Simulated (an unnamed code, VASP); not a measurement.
# Cross-check of TiS2 between VASP and the unnamed code, part 2 of 2

One calculation is typed for both programs; each brings its own data sets. How far apart do they land? The cell is taken from a series of runs on this material, whose earlier steps may have relaxed, scaled, displaced or heated it; both programs get it as it stands.

VASP 6.6.1 and the unnamed code.

So far: Set-up; VASP: zone-centre phonons, PBEsol with D3(BJ).

## 3. The unnamed code: zone-centre phonons, PBEsol with D3(BJ)

Level of this step: the unnamed code beside VASP: Kohn-Sham DFT, plane waves, PBEsol with D3(BJ) (unnamed code).

The unnamed code runs on its PAW soft_1 files.

The same cell, functional, mesh and smearing now go to the unnamed code, which takes its cutoff from its data sets.

File input.yaml:

```yaml
crystal:
  lattice:
    - [3.2802295368, 0.0, 0.0]
    - [-1.6401147684, 2.8407621091, 0.0]
    - [0.0, 0.0, 5.2921027795]
  atoms:
    - { symbol: S, position: [0.3333333333, 0.6666666667, 0.2718244251] }
    - { symbol: S, position: [0.6666666667, 0.3333333333, 0.7281755749] }
    - { symbol: Ti, position: [0.0, 0.0, 0.0] }
kpoints:
  mp_grid: { grid: [15, 15, 8] }
hamiltonian:
  xc: pbesol
  dispersion: d3bj
  pseudopotentials: { kind: paw, paw: { folder: soft_1 }, xc_functional: pbe }
scf:
  occupations: { method: methfessel_paxton, width: 0.2 }
output:
  eigenvalues: true
phonons:
  method: dfpt
```

Command:

```console
$ dft run input.yaml --threads 4 --pin off --max-ram 10240MiB --backend cpu --events-out ev --progress --plain --runs-dir out
```

Numbers of over 12 decimals in the logs are rounded to 6 here.

The log of the run:

```text
Engine: dft, aarch64-unknown-linux-gnu
Pseudopotentials: kind: paw
Pseudopotential: S, paw, valence charge 6, recommended cutoff 420 eV (normal), soft_1/S.paw
Pseudopotential: Ti, paw, valence charge 12, recommended cutoff 420 eV (normal), soft_1/Ti.paw
Functional definition: PBEsol
  exchange = pbesol_x
  correlation = pbesol_c
Crystal: 3 atoms, lattice volume = 49.314 Å³
Basis set: ecut = 420 eV, 989 PW (Γ), exchange–correlation on 48×48×72 points (8 copies of the dense FFT grid, shifted against one another)
Bands: 16, of which v1, the nominal top of the filled ones, is band 12 counted from 1 (11 counted from 0)
Symmetry: 12 space group operations
k-points: 488 of 1800 (irreducible under 2 space group operations, time reversal used)
Non-local potential: S, projectors of the file, l = 0: 2, l = 1: 2, l = 2: 1
Non-local potential: Ti, projectors of the file, l = 0: 3, l = 1: 2, l = 2: 3, l = 3: 1
PAW form: soft (Blöchl's): semilocal exchange-correlation on the pseudo side does not see the compensation charge
PAW frozen core: S, regenerated for the run's functional, and the local potential with it (the file was generated under x = pbe(κ = 0.804, μ = 0.219515), c = pbe(β = 0.066725))
PAW frozen core: Ti, regenerated for the run's functional, and the local potential with it (the file was generated under x = pbe(κ = 0.804, μ = 0.219515), c = pbe(β = 0.066725))
PAW one-centre angular grid: S, 110 points (default); XC on 64 Gauss nodes
PAW one-centre angular grid: Ti, 590 points (default); XC on 64 Gauss nodes
Initial density: superposition of atomic densities (chi_scale 0.1, normalization cell, long waves kept (reshape's long-wave potential 0.04 eV rms))
Initial wavefunctions: pseudopotential atomic-orbital guess
Functional: x = pbesol(κ = 0.804, μ = 0.123457), c = pbesol(β = 0.046)
SCF iter   1: F=—  HF=-4251.190857 eV  |F-HF|=—  |Δ(HF+E_count)|=         —  Δρ=1.12e-1  dr2=1.89e1  ethr=3.10e-3  ⟨swp⟩=5.3  Hψ=41724  notcnv=0
preconditioner: auto → Kerker (q_TF=auto, 2.420 Å⁻¹)  [metal: Δε(μ)=0.013 eV  Ē_g=6.807 eV  σ=0.200 eV  W_gap=0.05  n_scr=10 (ndim 8)  ℏωp=21.2 eV  f_vac=0.000  D(μ)=1.27/eV (n_scr^D=2)]
SCF iter   2: F=—  HF=-4249.712913 eV  |F-HF|=—  |Δ(HF+E_count)|=    1.48e0  S|Δr|=    0.00e0  Δρ=5.88e-2  dr2=6.30e0  ethr=3.10e-3  ⟨swp⟩=2.8  Hψ=14552  notcnv=0
SCF iter   3: F=—  HF=-4248.872505 eV  |F-HF|=—  |Δ(HF+E_count)|=   8.40e-1  S|Δr|=    0.00e0  Δρ=1.14e-2  dr2=1.83e-1  ethr=3.10e-3  ⟨swp⟩=3.2  Hψ=13749  notcnv=0  defer=1
SCF iter   4: F=—  HF=-4248.843241 eV  |F-HF|=—  |Δ(HF+E_count)|=   2.93e-2  S|Δr|=    0.00e0  Δρ=3.79e-3  dr2=8.45e-3  ethr=7.64e-4  ⟨swp⟩=1.7  Hψ=11926  notcnv=0
SCF iter   5: F=—  HF=-4248.842216 eV  |F-HF|=—  |Δ(HF+E_count)|=   1.02e-3  S|Δr|=    0.00e0  Δρ=1.54e-3  dr2=1.58e-3  ethr=3.52e-5  ⟨swp⟩=2.3  Hψ=11553  notcnv=0
SCF iter   6: F=—  HF=-4248.842238 eV  |F-HF|=—  |Δ(HF+E_count)|=   2.17e-5  S|Δr|=    0.00e0  Δρ=4.19e-4  dr2=1.19e-4  ethr=6.57e-6  ⟨swp⟩=2.6  Hψ=11818  notcnv=0
SCF iter   7: F=—  HF=-4248.842238 eV  |F-HF|=—  |Δ(HF+E_count)|=   9.94e-8  S|Δr|=    0.00e0  Δρ=7.04e-5  dr2=3.32e-6  ethr=4.96e-7  ⟨swp⟩=2.7  Hψ=13705  notcnv=0
SCF iter   8: F=—  HF=-4248.842239 eV  |F-HF|=—  |Δ(HF+E_count)|=   1.17e-6  S|Δr|=    0.00e0  Δρ=1.52e-5  dr2=1.37e-7  ethr=1.38e-8  ⟨swp⟩=2.1  Hψ=10871  notcnv=0
SCF iter   9: F=—  HF=-4248.842239 eV  |F-HF|=—  |Δ(HF+E_count)|=   4.97e-7  S|Δr|=    0.00e0  Δρ=5.88e-6  dr2=2.14e-8  ethr=5.70e-10  ⟨swp⟩=2.4  Hψ=11943  notcnv=0
SCF iter  10: F=—  HF=-4248.842239 eV  |F-HF|=—  |Δ(HF+E_count)|=   2.00e-9  S|Δr|=    0.00e0  Δρ=5.51e-7  dr2=1.46e-10  ethr=8.91e-11  ⟨swp⟩=2.7  Hψ=12550  notcnv=0
SCF iter  11: F=-4248.842239 eV  HF=-4248.842239 eV  |F-HF|=1.82e-12  |Δ(HF+E_count)|=  1.07e-10  S|Δr|=    0.00e0  Δρ=1.24e-7  dr2=6.25e-12  ethr=1.00e-12  ⟨swp⟩=7.9  Hψ=42369  notcnv=0
the search or the solves at the SCF's close seem to have found levels that the self-consistency loop had missed (the run counts 4). By its estimate they hold under 1e-12 electrons; where the run keeps them, the occupations were computed again with them
SCF 1 converged in 11 iterations: F = -4248.842239 eV  dr2 = 6.25e-12
  greatest PAW one-centre occupation: 0.998 electrons in one spin orbital (limit 2), on the Ti atom at site 2 (counted from 0), in its partial waves of l = 0
DFPT response loops at Γ: preconditioner auto → Kerker (q_TF=auto, 2.420 Å⁻¹) (partly filled bands, converged f_vac=0.000); β = 1.00, the filter's whole step (`scf.mixing.beta` (0.50) is not read by the response loops under this deck's `scf.mixing.preconditioner`; to damp them name `kerker` or `kerker_dos`, under which they read `scf.mixing.beta`, and type it under 1.00, their step now; both keys bind the ground state too); Broyden in place of MSR1
SCF converged after 11 iterations
Stability not checked: this state was not tested for a lower state beside it, because cold or Methfessel-Paxton smearing, or corrected tetrahedra, fill the levels in a way that the test cannot read (fill_not_monotonic; see scf.lower_state_search)
Free energy (F): -4248.842239 eV
Harris-Foulkes:  -4248.842239 eV  (|F-HF|=1.82e-12)
Internal energy: -4248.842856 eV  (E = F + TS)
E sigma→0 (E₀):  -4248.842393 eV
Entropy (-TS):   0.000617 eV (0.206 meV/atom)
Fermi energy:    9.892345 eV
--- Per-component energies (eV) ---
  E_band       = -164.692072
  E_kinetic    = 494.140787
  E_local      = -1412.055458  (includes V_loc(G=0)·N_el)
  E_nonlocal   = 130.587867
  E_hartree    = 563.491701
  E_xc         = -293.293022
  E_vxc        = -312.862749  (∫ρ·V_xc dr)
  E_paw        = -2201.034001  (= ΣΔE_a)
  E_vpaw       = -191.485878  (= ΣTr[D̂ρ^β])
  E_aug_tail   = -0.000077  (compensation charges beyond the density's cutoff)
  E_ewald      = -1529.777393
  E_disp       = -1.166543  (pairwise vdW)
  E_core_change = 0.263283  (= ΣΔE_core)
  E_smearing   = 0.000617  (= −TS)
  E_closure    = 0.000000  (closes the sum)
  Σ components = -4248.842239   (vs F -4248.842239, Δ=0.00e0)
--- Band table (eV; the first three rows and the last of 488) ---
  k-point 0: bands = [... 8 lower, 7.1496, 10.2844, 10.2844, 10.4771, 10.5587, 10.5587, 10.7285, 13.4172]
  k-point 1: bands = [... 8 lower, 7.1652, 9.7617, 10.2103, 10.2103, 10.5546, 10.5546, 11.1832, 13.5242]
  k-point 2: bands = [... 8 lower, 7.2042, 8.7444, 10.0479, 10.0479, 10.5377, 10.5377, 11.5023, 13.7795]
  k-point 487: bands = [... 8 lower, 6.2012, 6.6719, 7.1733, 8.0003, 11.0296, 11.7675, 12.1226, 13.1795]
--- Phonons (Γ-DFPT): 4 representative perturbations + reference, on 488 of 1800 k-points (Σ response iterations 12) ---
  k mesh reduced under 2 symmetry operations, with k and −k counted as one. Each operation leaves every solved perturbation unchanged. A smaller set is not used because it would not reduce the number of displacements times k-points to solve
  ASR residual: 5.412e-5 → 0.000e0 eV/Å²; symmetrization residual: 8.118e-6 eV/Å²
  pairwise dispersion correction: d3bj (s6 = 1.0, s8 = 2.9491, a1 = 0.4466, a2_bohr = 6.1742), with the weights of each atom's references fixed at the reference crystal's, and the forces and stress that the weights' published response gives there kept as a pressure on the atom's counted neighbours (hamiltonian.dispersion)
  ASR residual per site (eV/Å²): 3.72e-6 3.72e-6 5.41e-5
  Γ frequencies (cm⁻¹): 0.00 0.00 0.00 213.02 213.02 252.30 252.30 359.21 411.17
  non-analytic LO–TO correction: not included (Born effective charges unavailable; polar crystals: no LO–TO splitting at Γ)
```

Elapsed: 41 s, on 4 threads of Arm Neoverse V1, shared host; peak memory 1.4 GiB.

In the SCF lines HF is the Harris–Foulkes energy and dr2 the Hartree energy of the density residual, in eV; the loop may stop once dr2 is under the threshold and the program's other checks hold. Hψ counts applications of the Hamiltonian.

## 4. Side by side

Known differences besides the potentials themselves: the cutoff is 420 eV in the unnamed code and 500 eV in VASP; the unnamed code makes its cores anew for this functional, VASP keeps those of its PBE data sets; the unnamed code takes the dispersion share of the force constants at frozen C6 weights, VASP differentiates the full forces; VASP uses finite displacements, the unnamed code perturbation theory. Total energies have different zeros and are not compared.

Compared:

```csv
quantity,unnamed code,VASP,difference
optical mode 1 to 2 (cm⁻¹),213.0,212.5,+0.26 %
optical mode 3 to 4 (cm⁻¹),252.3,252.2,+0.03 %
optical mode 5 (cm⁻¹),359.2,359.2,+0.01 %
optical mode 6 (cm⁻¹),411.2,411.9,-0.19 %
```

Modes are paired by rising frequency, not by their patterns, so a pair may set unlike modes beside each other; they are those without the splitting of longitudinal modes.

## 5. What came out

```
r.m.s. difference of the optical zone-centre modes, each program's sorted by frequency (zone-centre phonons, PBEsol with D3(BJ)) : 0.45 cm⁻¹
```

What this shows: The r.m.s. difference of the optical zone-centre modes, each program's sorted by frequency is 0.45 cm⁻¹ (zone-centre phonons, PBEsol with D3(BJ)). How closely two codes agree says nothing of how well the functional describes the real material.

[Lines on the potential files, build, host, timing and source positions are cut from VASP's logs without a mark.]

[Logs are printed without paths, hosts, clocks, repeated set-up lines and the standing remarks that a program may print on its own settings, such as how far it seeks lower states.]

[Hosts, paths, dates, database ids (printed as entryN), source tags and the programs' standing remarks are cut or masked in the printed files.]

[VASP runs that did not converge can be left out without a line of their own.]
